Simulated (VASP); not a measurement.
# MnIr (P4/mmm) in VASP: notebook

MnIr is run at these levels: PBEsol; tasks: single point.

Everything below comes from runs of VASP 6.6.1. Logs are shortened: lines on timing, memory, paths and dates and some standing lists are left out, and cuts for length are marked.

## (1) The cell of the first run

Symmetry: P4/mmm, No. 123, tetragonal system. Conventional cell: a = 2.726 Å, b = 2.726 Å, c = 3.643 Å, α = 90.00°, β = 90.00°, γ = 90.00°. Within 3.5 Å of Mn (site symmetry 4/mmm) lie 8 Ir at 2.65 Å and 4 Mn at 2.73 Å. Within 3.5 Å of Ir (site symmetry 4/mmm) lie 8 Mn at 2.65 Å and 4 Ir at 2.73 Å.

## (2) Single point, PBEsol, collinear spin, ferromagnetic start

Contents of INCAR:

```
SYSTEM = MnIr
ALGO = Normal ; EDIFF = 1E-6
ENCUT = 520 ; GGA = PS
ISIF = 2 ; ISMEAR = -1
ISPIN = 2 ; LASPH = .TRUE.
LCHARG = .FALSE. ; LMAXMIX = 4
LORBIT = 11 ; LREAL = .FALSE.
LWAVE = .FALSE. ; MAGMOM = 0.97 0
NBANDS = 22 ; NELM = 150
NUPDOWN = 0.97 ; PREC = Accurate
SIGMA = 0.03
```

Contents of KPOINTS:

```
k-points
0
G
  14 14 11
  0 0 0
```

Contents of POSCAR:

```
MnIr
1.0
    2.7258966415      0.0000000000      0.0000000000
    0.0000000000      2.7258966415      0.0000000000
    0.0000000000      0.0000000000      3.6430000000
Mn Ir
1 1
Direct
    0.5000000000      0.5000000000      0.5000000000
    0.0000000000      0.0000000000      0.0000000000
```

Potentials or basis: VASP PAW PBE potentials, release 64 (Mn_pv, Ir).

Run with:

```
$ cat potpaw_PBE.64/Mn_pv/POTCAR potpaw_PBE.64/Ir/POTCAR > POTCAR
$ mpirun -np 1 vasp_std > vasp.out
```

OUTCAR:

```text
SYSTEM = MnIr
   EDIFF = 1E-6
   ENCUT = 520
   GGA = PS
   ISIF = 2
   ISMEAR = -1
   ISPIN = 2
   LASPH = .TRUE.
   LORBIT = 11
   LREAL = .FALSE.
   NELM = 150
   NUPDOWN = 0.97
   PREC = Accurate

 ion  position               nearest neighbor table
   1  0.500  0.500  0.500-   2 2.65   2 2.65   2 2.65   2 2.65   2 2.65   2 2.65   2 2.65   2 2.65

   2  0.000  0.000  0.000-   1 2.65   1 2.65   1 2.65   1 2.65   1 2.65   1 2.65   1 2.65   1 2.65

  LATTYP: Found a simple tetragonal cell.
 ALAT       =     2.7258966415
 C/A-ratio  =     1.3364409877

  Lattice vectors:

 A1 = (   2.7258966415,   0.0000000000,   0.0000000000)
 A2 = (   0.0000000000,   2.7258966415,   0.0000000000)
 A3 = (   0.0000000000,   0.0000000000,   3.6430000000)

Analysis of symmetry for initial positions (statically):
=====================================================================
 Subroutine PRICEL returns:
 Original cell was already a primitive cell.

 Routine SETGRP: Setting up the symmetry group for a
 simple tetragonal supercell.

 Subroutine GETGRP returns: Found 16 space group operations
 (whereof 16 operations were pure point group operations)
 out of a pool of 16 trial point group operations.

The static configuration has the point symmetry D_4h.

Analysis of symmetry for dynamics (positions and initial velocities):
=====================================================================
 Subroutine PRICEL returns:
 Original cell was already a primitive cell.

 Routine SETGRP: Setting up the symmetry group for a
 simple tetragonal supercell.

 Subroutine GETGRP returns: Found 16 space group operations
 (whereof 16 operations were pure point group operations)
 out of a pool of 16 trial point group operations.

The dynamic configuration has the point symmetry D_4h.

Analysis of structural, dynamic, and magnetic symmetry:
=====================================================================
 Subroutine PRICEL returns:
 Original cell was already a primitive cell.

 Routine SETGRP: Setting up the symmetry group for a
 simple tetragonal supercell.

 Subroutine GETGRP returns: Found 16 space group operations
 (whereof 16 operations were pure point group operations)
 out of a pool of 16 trial point group operations.

The overall configuration has the point symmetry D_4h.

 Subroutine INISYM returns: Found 16 space group operations
 (whereof 16 operations are pure point group operations),
 and found     1 'primitive' translations

[... 115 lines left out ...]
  volume/ion in A,a.u.               =      13.53        91.34
  Fermi-wavevector in a.u.,A,eV,Ry     =   1.527764  2.887056 31.756873  2.334064
  Thomas-Fermi vector in A             =   2.635616
   LORBIT       =     11    0 simple, 1 ext, 2 COOP (PROOUT), +10 PAW based schemes
   GGA     = PS    functional components
   LHFCALC =     F    Hartree Fock is set to
   AEXX    =    0.0000 exact exchange contribution
   IVDW    =     0    specifies the selected vdW correction
   LEPSILON=     F    determine dielectric tensor
   LRPA    =     F    only Hartree local field effects (RPA)
 spin polarized calculation
  energy-cutoff  :      520.00
  volume of cell :       27.07
 maximum number of plane-waves:       744
   NGX = 11   NGY = 11   NGZ = 13

 number of electron      21.9999997 magnetization       0.9699996

 Free energy of the ion-electron system (eV)
  ---------------------------------------------------
  ext. energy  EPLUGINS =         0.00000000
  ---------------------------------------------------
  free energy    TOTEN  =       -19.64451810 eV

  energy without entropy =      -19.63930990  energy(sigma->0) =      -19.64191400

 E-fermi :   9.1320     XC(G=0): -13.6282

 val. band max:        9.1308195022   @ k =   0.4286   0.2143   0.1818
 cond. band min:       8.9478711673   @ k =   0.4286   0.2143   0.0000
 fundamental gap:     -0.1829483348
 Fermi energy:         8.9389953993

 spin component 1

 k-point     1 :       0.0000    0.0000    0.0000
  band No.  band energies     occupation
      1     -39.6779      1.00000
      2     -39.4284      1.00000
      3     -39.4284      1.00000
      4      -0.4264      1.00000
      5       3.0089      1.00000
      6       3.2299      1.00000
[... 589 lines left out ...]
     21      26.5899      0.00000
     22      30.6955      0.00000

 [... further k-points ...]

 spin component 2

 k-point     1 :       0.0000    0.0000    0.0000
  band No.  band energies     occupation
      1     -38.3125      1.00000
      2     -38.2517      1.00000
      3     -38.2517      1.00000
      4      -0.3731      1.00000
      5       3.2123      1.00000
      6       3.2165      1.00000
[... 589 lines left out ...]
     21      26.7609      0.00000
     22      30.7544      0.00000

 [... further k-points ...]

------------------------ aborting loop because EDIFF is reached ----------------------------------------

  FORCE on cell =-STRESS in cart. coord.  units (eV):
  Direction    XX          YY          ZZ          XY          YZ          ZX
  --------------------------------------------------------------------------------------
  -------------------------------------------------------------------------------------
  Total       -4.4979132     -4.4979132     -2.8827882      0.0000000      0.0000000      0.0000000
  in kB     -266.2218585   -266.2218585   -170.6260636      0.0000000      0.0000000      0.0000000
  external PRESSURE =    -234.3565936 kB  Pullay stress =       0.0000000 kB

 VOLUME and BASIS-vectors are now :
 -----------------------------------------------------------------------------
  energy-cutoff  :      520.00
  volume of cell :       27.07
      direct lattice vectors                 reciprocal lattice vectors
     2.725896641  0.000000000  0.000000000     0.366851767  0.000000000  0.000000000
     0.000000000  2.725896641  0.000000000     0.000000000  0.366851767  0.000000000
     0.000000000  0.000000000  3.643000000     0.000000000  0.000000000  0.274499039

 POSITION                                       TOTAL-FORCE (eV/Angst)
 -----------------------------------------------------------------------------------
      1.36295      1.36295      1.82150         0.000000      0.000000      0.000000
      0.00000      0.00000      0.00000         0.000000      0.000000      0.000000
 -----------------------------------------------------------------------------------
    total drift:                               -0.000000      0.000000      0.000000

  FREE ENERGIE OF THE ION-ELECTRON SYSTEM (eV)
  ---------------------------------------------------
  free  energy   TOTEN  =       -19.6445181025 eV

  energy  without entropy=      -19.6393098976  energy(sigma->0) =      -19.64191400

 total charge

# of ion       s       p       d       tot
------------------------------------------
    1        0.340   6.322   5.040  11.702
    2        0.709   0.696   6.909   8.314
--------------------------------------------------
tot          1.049   7.019  11.948  20.016

 magnetization (x)

# of ion       s       p       d       tot
------------------------------------------
    1        0.005   0.006   1.152   1.162
    2       -0.014  -0.028  -0.175  -0.217
--------------------------------------------------
tot         -0.009  -0.022   0.977   0.945
```

OSZICAR:

```text
N       E                     dE             d eps       ncg     rms          rms(c)
DAV:   1     0.199926338575E+03    0.19993E+03   -0.11534E+04 19296   0.115E+03
DAV:   2    -0.149719026362E+02   -0.21490E+03   -0.20229E+03 19260   0.339E+02
DAV:   3    -0.223321620645E+02   -0.73603E+01   -0.72947E+01 21886   0.726E+01
DAV:   4    -0.224100545366E+02   -0.77892E-01   -0.77874E-01 21696   0.694E+00
DAV:   5    -0.224116917747E+02   -0.16372E-02   -0.16372E-02 22904   0.107E+00    0.194E+01
DAV:   6    -0.281016671824E+02   -0.56900E+01   -0.66655E+01 20802   0.589E+01    0.340E+01
DAV:   7    -0.199653340911E+02    0.81363E+01   -0.43207E+01 21758   0.547E+01    0.628E+00
DAV:   8    -0.196467642526E+02    0.31857E+00   -0.14139E+00 20912   0.832E+00    0.162E+00
DAV:   9    -0.196453418918E+02    0.14224E-02   -0.93374E-02 22648   0.183E+00    0.716E-01
DAV:  10    -0.196443669836E+02    0.97491E-03   -0.18469E-02 24938   0.791E-01    0.306E-01
DAV:  11    -0.196445018557E+02   -0.13487E-03   -0.17789E-03 23352   0.346E-01    0.934E-02
DAV:  12    -0.196445160673E+02   -0.14212E-04   -0.16233E-04 22582   0.109E-01    0.428E-02
DAV:  13    -0.196445166647E+02   -0.59732E-06   -0.20333E-05 21588   0.310E-02    0.174E-02
DAV:  14    -0.196445181224E+02   -0.14577E-05   -0.30784E-06 17564   0.111E-02    0.563E-03
DAV:  15    -0.196445181025E+02    0.19897E-07   -0.46981E-07 11316   0.552E-03
   1 F= -.19644518E+02 E0= -.19641914E+02  d E =-.520820E-02  mag=     0.9700
```

stdout:

```text
POSCAR found type information on POSCAR MnIr
 POSCAR found :  2 types and       2 ions
 scaLAPACK will be used
 -----------------------------------------------------------------------------
|                                                                             |
|                                                                             |
|     You enforced a specific xc type in the INCAR file but a different       |
|     I HOPE YOU KNOW WHAT YOU ARE DOING!                                     |
|                                                                             |
 -----------------------------------------------------------------------------

 LDA part: xc-table for (Slater+PW92), standard interpolation
 POSCAR, INCAR and KPOINTS ok, starting setup
 FFT: planning ... GRIDC
 FFT: planning ... GRID_SOFT
 FFT: planning ... GRID
 WAVECAR not read
 entering main loop
```

Run time: 80 s. Hardware: 1 thread of Intel Xeon 6975P-C (Granite Rapids), shared host; peak memory 0.3 GiB.

What came out:

```yaml
Free_energy: -19.6445 eV
Pressure: -23.4 GPa
Net_moment: 0.97 μB per cell
Site_moments: Mn +1.16; Ir -0.22 μB
Valence_electrons_inside_the_program's_atomic_spheres: Mn 11.70; Ir 8.31
```

Caveat: the cell stands under tension; the PAW data sets were made with another functional, which shifts forces and pressure a little; spin-orbit coupling is left out, which moves the levels of the heavy elements; the total moment is fixed, so each spin has its own Fermi level.

## (3) Single point, PBEsol, collinear spin, ferromagnetic start

Contents of INCAR:

```
PREC = Accurate
ENCUT = 520
EDIFF = 1E-6
ISMEAR = -1
SIGMA = 0.03
LREAL = F
LASPH = T
NELM = 150
ALGO = Normal
ISIF = 2
LWAVE = F
LCHARG = F
ISPIN = 2
MAGMOM = 0.97 0
LORBIT = 11
NUPDOWN = 0.97
LMAXMIX = 4
GGA = PS
NBANDS = 22
```

Contents of KPOINTS:

```
Automatic mesh
0
Gamma
  14 14 11
```

POSCAR is that of step 2.

Potentials or basis: VASP PAW PBE potentials, release 64 (Mn_pv, Ir).

Run with:

```
$ cat potpaw_PBE.64/Mn_pv/POTCAR potpaw_PBE.64/Ir/POTCAR > POTCAR
$ mpirun -np 1 vasp_std > vasp.out
```

It took 77 s on 1 thread of Intel Xeon 6975P-C (Granite Rapids), shared host; peak memory 0.3 GiB.

Results (log left out):

```
Free energy                                           : -19.6445 eV
Pressure                                              : -23.4 GPa
Net moment                                            : 0.97 μB per cell
Site moments                                          : Mn +1.16; Ir -0.22 μB
Valence electrons inside the program's atomic spheres : Mn 11.70; Ir 8.31
```

Stress tensor (GPa, compression positive):
```
-26.62   0.00   0.00
  0.00 -26.62   0.00
  0.00   0.00 -17.06
```

Caveat: the cell stands under tension; the PAW data sets were made with another functional, which shifts forces and pressure a little; spin-orbit coupling is left out, which moves the levels of the heavy elements; the total moment is fixed, so each spin has its own Fermi level.

## (4) Single point, PBEsol, collinear spin, ferromagnetic start

Contents of INCAR:

```
SYSTEM = MnIr
PREC = Accurate
ENCUT = 520
EDIFF = 1E-6
ISMEAR = -1
SIGMA = 0.03
LREAL = .False.
LASPH = .True.
NELM = 150
ALGO = Normal
ISIF = 2
LWAVE = .False.
LCHARG = .True.
ISPIN = 2
MAGMOM = 1.3 0
LORBIT = 11
NUPDOWN = 1.3
LMAXMIX = 4
GGA = PS
LELF = .True.
LVHAR = .True.
NBANDS = 22
```

Contents of KPOINTS:

```
regular mesh
0
Gamma
  14 14 11
  0 0 0
```

POSCAR is that of step 3.

Run with:

```
$ cat potpaw_PBE.64/Mn_pv/POTCAR potpaw_PBE.64/Ir/POTCAR > POTCAR
$ mpirun -np 1 vasp_std > vasp.out
```

Run time: 78 s. Hardware: 1 thread of Intel Xeon 6975P-C (Granite Rapids), shared host; peak memory 0.3 GiB.

It converged, with:

* Free energy: -19.6651 eV
* Pressure: -21.6 GPa
* Net moment: 1.30 μB per cell
* Site moments: Mn +1.47; Ir -0.20 μB
* Valence electrons inside the program's atomic spheres: Mn 11.70; Ir 8.32

Stress tensor (GPa, compression positive):
```
-24.37   0.00   0.00
  0.00 -24.37   0.00
  0.00   0.00 -16.02
```

Caveat: the cell stands under tension; the PAW data sets were made with another functional, which shifts forces and pressure a little; spin-orbit coupling is left out, which moves the levels of the heavy elements; the total moment is fixed, so each spin has its own Fermi level.
